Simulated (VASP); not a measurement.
# Li6TeO6 (R-3) in VASP: electric field gradients with PBE

Aim: the electric field gradients of Li6TeO6 with PBE.

All numbers are computed with VASP 6.6.1; they aren't measurements. Logs are shortened: lines on timing, memory, paths and dates and some standing lists are left out, and cuts for length are marked.

### 1 Starting point

Symmetry: R-3, No. 148, trigonal system. The conventional cell has a = 7.858 Å, b = 7.858 Å, c = 6.930 Å, α = 90.00°, β = 90.00°, γ = 120.00°. Li (site symmetry 1) has 4 O at 1.94 to 2.08 Å as nearest neighbours. Te (site symmetry -3) is surrounded by 6 O at 1.93 Å. O (site symmetry 1) is surrounded by 1 Te at 1.93 Å and 4 Li at 1.94 to 2.08 Å.

The cell comes from a database or a generator and needn't be the stable form of this composition.

### 2 Electric field gradients, PBE

The input, INCAR:

```
ALGO     = Fast           # electronic algorithm
EDIFF    = 1E-8           # SCF threshold, eV
ENCUT    = 520            # plane-wave cutoff, eV
GGA      = PE             # functional
ISIF     = 2              # what is computed and relaxed
ISMEAR   = -1             # smearing method
LASPH    = True           # aspherical terms in the spheres
LCHARG   = False          # write CHGCAR
LEFG     = True         
LREAL    = False          # projectors in reciprocal space
LWAVE    = False          # write WAVECAR
NBANDS   = 42             # bands
NELM     = 80             # most SCF steps
PREC     = Accurate       # precision mode
SIGMA    = 0.02           # smearing width, eV
```

The input, KPOINTS:

```
k-points
0
Gamma
  4 4 4
```

The input, POSCAR:

```
Li6TeO6
1.0
    3.9287978989      2.2682925245      2.3098882277
   -3.9287978989      2.2682925245      2.3098882277
    0.0000000000     -4.5365850490      2.3098882277
Li Te O
6 1 6
Direct
    0.7010733300      0.9155669400      0.4064752700
    0.5935247300      0.2989266700      0.0844330600
    0.0844330600      0.5935247300      0.2989266700
    0.2989266700      0.0844330600      0.5935247300
    0.4064752700      0.7010733300      0.9155669400
    0.9155669400      0.4064752700      0.7010733300
    0.0000000000      0.0000000000      0.0000000000
    0.7793780600      0.6766366700      0.0643936900
    0.9356063100      0.2206219400      0.3233633300
    0.3233633300      0.9356063100      0.2206219400
    0.2206219400      0.3233633300      0.9356063100
    0.0643936900      0.7793780600      0.6766366700
    0.6766366700      0.0643936900      0.7793780600
```

Potentials or basis: VASP PAW PBE potentials, release 64 (Li_sv, Te, O).

Run with:

```bash
cat potpaw_PBE.64/Li_sv/POTCAR potpaw_PBE.64/Te/POTCAR potpaw_PBE.64/O/POTCAR > POTCAR
mpirun -np 1 vasp_std > vasp.out
```

OUTCAR:

```text
EDIFF = 1E-8
   ENCUT = 520
   GGA = PE
   ISIF = 2
   ISMEAR = -1
   LASPH = True
   LREAL = False
   NELM = 80
   PREC = Accurate

 ion  position               nearest neighbor table
   1  0.701  0.916  0.406-   9 1.94  13 1.94  10 2.00   8 2.08   5 2.57   6 2.57   7 2.84   7 3.02

   2  0.594  0.299  0.084-  13 1.94  11 1.94   8 2.00   9 2.08   4 2.57   3 2.57   7 2.84   7 3.02

   3  0.084  0.594  0.299-   8 1.94   9 1.94  12 2.00  10 2.08   2 2.57   4 2.57   7 2.84   7 3.02

   4  0.299  0.084  0.594-  12 1.94  10 1.94  13 2.00  11 2.08   2 2.57   3 2.57   7 2.84   7 3.02

   5  0.406  0.701  0.916-  10 1.94   8 1.94  11 2.00  12 2.08   1 2.57   6 2.57   7 2.84   7 3.02

   6  0.916  0.406  0.701-  11 1.94  12 1.94   9 2.00  13 2.08   5 2.57   1 2.57   7 2.84   7 3.02

   7  0.000  0.000  0.000-   8 1.93  11 1.93   9 1.93  12 1.93  10 1.93  13 1.93   1 2.84   4 2.84
                             3 2.84   6 2.84   5 2.84   2 2.84   4 3.02   1 3.02   2 3.02   5 3.02
   8  0.779  0.677  0.064-   7 1.93   3 1.94   5 1.94   2 2.00   1 2.08
   9  0.936  0.221  0.323-   7 1.93   1 1.94   3 1.94   6 2.00   2 2.08
  10  0.323  0.936  0.221-   7 1.93   5 1.94   4 1.94   1 2.00   3 2.08
  11  0.221  0.323  0.936-   7 1.93   6 1.94   2 1.94   5 2.00   4 2.08
  12  0.064  0.779  0.677-   7 1.93   4 1.94   6 1.94   3 2.00   5 2.08
  13  0.677  0.064  0.779-   7 1.93   2 1.94   1 1.94   4 2.00   6 2.08

  LATTYP: Found a trigonal (rhomboedric) cell.
 ALAT       =     5.0907943910
 COS(alpha) =    -0.1911823768

  Lattice vectors:

 A1 = (   3.9287978989,   2.2682925245,   2.3098882277)
 A2 = (  -3.9287978989,   2.2682925245,   2.3098882277)
 A3 = (   0.0000000000,  -4.5365850490,   2.3098882277)

Analysis of symmetry for initial positions (statically):
=====================================================================
 Subroutine PRICEL returns:
 Original cell was already a primitive cell.

 Routine SETGRP: Setting up the symmetry group for a
 trigonal (rhombohedral) supercell.

 Subroutine GETGRP returns: Found  6 space group operations
 (whereof  6 operations were pure point group operations)
 out of a pool of 12 trial point group operations.

The static configuration has the point symmetry S_6 .

Analysis of symmetry for dynamics (positions and initial velocities):
=====================================================================
 Subroutine PRICEL returns:
 Original cell was already a primitive cell.

[... 825 lines left out ...]
 -----------------------------------------------------------------------------------
     -0.84270      1.82300      4.67317         0.072063     -0.053476     -0.041938
      1.15742      1.64130      2.25649        -0.010280     -0.089146      0.041938
     -2.00012      0.18170      2.25649         0.082343      0.035671      0.041938
      0.84270     -1.82300      2.25649        -0.072063      0.053476      0.041938
     -1.15742     -1.64130      4.67317         0.010280      0.089146     -0.041938
      2.00012     -0.18170      4.67317        -0.082343     -0.035671     -0.041938
      0.00000      0.00000      0.00000        -0.000000     -0.000000      0.000000
      0.40365      3.01054      3.51197         0.014926     -0.425172     -0.350798
      2.80903      1.15570      3.41769        -0.360747     -0.225512      0.350798
     -2.40538      1.85484      3.41769         0.375672     -0.199660      0.350798
     -0.40365     -3.01054      3.41769        -0.014926      0.425172      0.350798
     -2.80903     -1.15570      3.51197         0.360747      0.225512     -0.350798
      2.40538     -1.85484      3.51197        -0.375672      0.199660     -0.350798
 -----------------------------------------------------------------------------------
    total drift:                               -0.000000      0.000000     -0.000000

  FREE ENERGIE OF THE ION-ELECTRON SYSTEM (eV)
  ---------------------------------------------------
  free  energy   TOTEN  =       -67.9968347518 eV

  energy  without entropy=      -67.9968347518  energy(sigma->0) =      -67.99683475

 Electric field gradients (V/A^2)
---------------------------------------------------------------------
 ion       V_xx      V_yy      V_zz      V_xy      V_xz      V_yz
---------------------------------------------------------------------
   1      -0.043    -0.083     0.126    -0.429     0.092     0.611
   2      -0.445     0.319     0.126     0.197    -0.575    -0.226
   3       0.299    -0.425     0.126     0.232     0.483    -0.385
   4      -0.043    -0.083     0.126    -0.429     0.092     0.611
   5      -0.445     0.319     0.126     0.197    -0.575    -0.226
   6       0.299    -0.425     0.126     0.232     0.483    -0.385
   7      -5.263    -5.263    10.527    -0.000    -0.000     0.000
   8     -48.001    49.071    -1.069   -22.641   -22.407    68.616
   9       5.195    -4.126    -1.069    53.354   -48.219   -53.713
  10      44.410   -43.341    -1.069   -30.713    70.626   -14.903
  11     -48.001    49.071    -1.069   -22.641   -22.407    68.616
  12       5.195    -4.126    -1.069    53.354   -48.219   -53.713
  13      44.410   -43.341    -1.069   -30.713    70.626   -14.903
---------------------------------------------------------------------

 Electric field gradients after diagonalization (V/A^2)
 (convention: |V_zz| > |V_xx| > |V_yy|)
----------------------------------------------------------------------
 ion       V_xx      V_yy      V_zz     asymmetry (V_yy - V_xx)/ V_zz
----------------------------------------------------------------------
   1       0.708     0.095    -0.803       0.763
   2       0.708     0.095    -0.803       0.763
   3       0.708     0.095    -0.803       0.763
   4       0.708     0.095    -0.803       0.763
   5       0.708     0.095    -0.803       0.763
   6       0.708     0.095    -0.803       0.763
   7      -5.263    -5.263    10.527       0.000
   8     -57.719   -45.845   103.564       0.115
   9     -57.719   -45.845   103.564       0.115
  10     -57.719   -45.845   103.564       0.115
  11     -57.719   -45.845   103.564       0.115
  12     -57.719   -45.845   103.564       0.115
  13     -57.719   -45.845   103.564       0.115
----------------------------------------------------------------------

           NMR quadrupolar parameters

 Cq : quadrupolar parameter    Cq=e*Q*V_zz/h
 eta: asymmetry parameters     (V_yy - V_xx)/ V_zz
 Q  : nuclear electric quadrupole moment in mb (millibarn)
----------------------------------------------------------------------
 ion       Cq(MHz)       eta       Q (mb)
----------------------------------------------------------------------
   1      -0.002       0.763       1.000
   2      -0.002       0.763       1.000
   3      -0.002       0.763       1.000
   4      -0.002       0.763       1.000
   5      -0.002       0.763       1.000
   6      -0.002       0.763       1.000
   7       0.025       0.000       1.000
   8       0.250       0.115       1.000
   9       0.250       0.115       1.000
  10       0.250       0.115       1.000
  11       0.250       0.115       1.000
  12       0.250       0.115       1.000
  13       0.250       0.115       1.000
----------------------------------------------------------------------
```

stdout:

```text
[... 16 lines left out ...]
```

It took 3.2 min on 1 thread of Intel Xeon Platinum 8488C (Sapphire Rapids), shared host; peak memory 0.27 GiB.

What came out:

| Property | Result |
| --- | --- |
| Free energy | -67.9968 eV |
| Largest force | 0.551 eV/Å |
| Band gap on the k mesh | 3.43 eV, indirect (least direct gap 3.67 eV) |

Forces in eV/Å, atoms in the order of the input:
```
Li   0.072 -0.053 -0.042
Li  -0.010 -0.089  0.042
Li   0.082  0.036  0.042
Li  -0.072  0.053  0.042
Li   0.010  0.089 -0.042
Li  -0.082 -0.036 -0.042
Te   0.000  0.000  0.000
O    0.015 -0.425 -0.351
O   -0.361 -0.226  0.351
O    0.376 -0.200  0.351
O   -0.015  0.425  0.351
O    0.361  0.226 -0.351
O   -0.376  0.200 -0.351
```

Electric field gradients, principal values (V/Å²):
```tsv
atom	Vxx	Vyy	Vzz
1 Li	0.095	0.708	-0.803
2 Li	0.095	0.708	-0.803
3 Li	0.095	0.708	-0.803
4 Li	0.095	0.708	-0.803
5 Li	0.095	0.708	-0.803
6 Li	0.095	0.708	-0.803
7 Te	-5.263	-5.263	10.527
8 O	-45.845	-57.719	103.564
9 O	-45.845	-57.719	103.564
10 O	-45.845	-57.719	103.564
11 O	-45.845	-57.719	103.564
12 O	-45.845	-57.719	103.564
13 O	-45.845	-57.719	103.564
```

Caveat: spin-orbit coupling is left out, which moves the levels of the heavy elements.
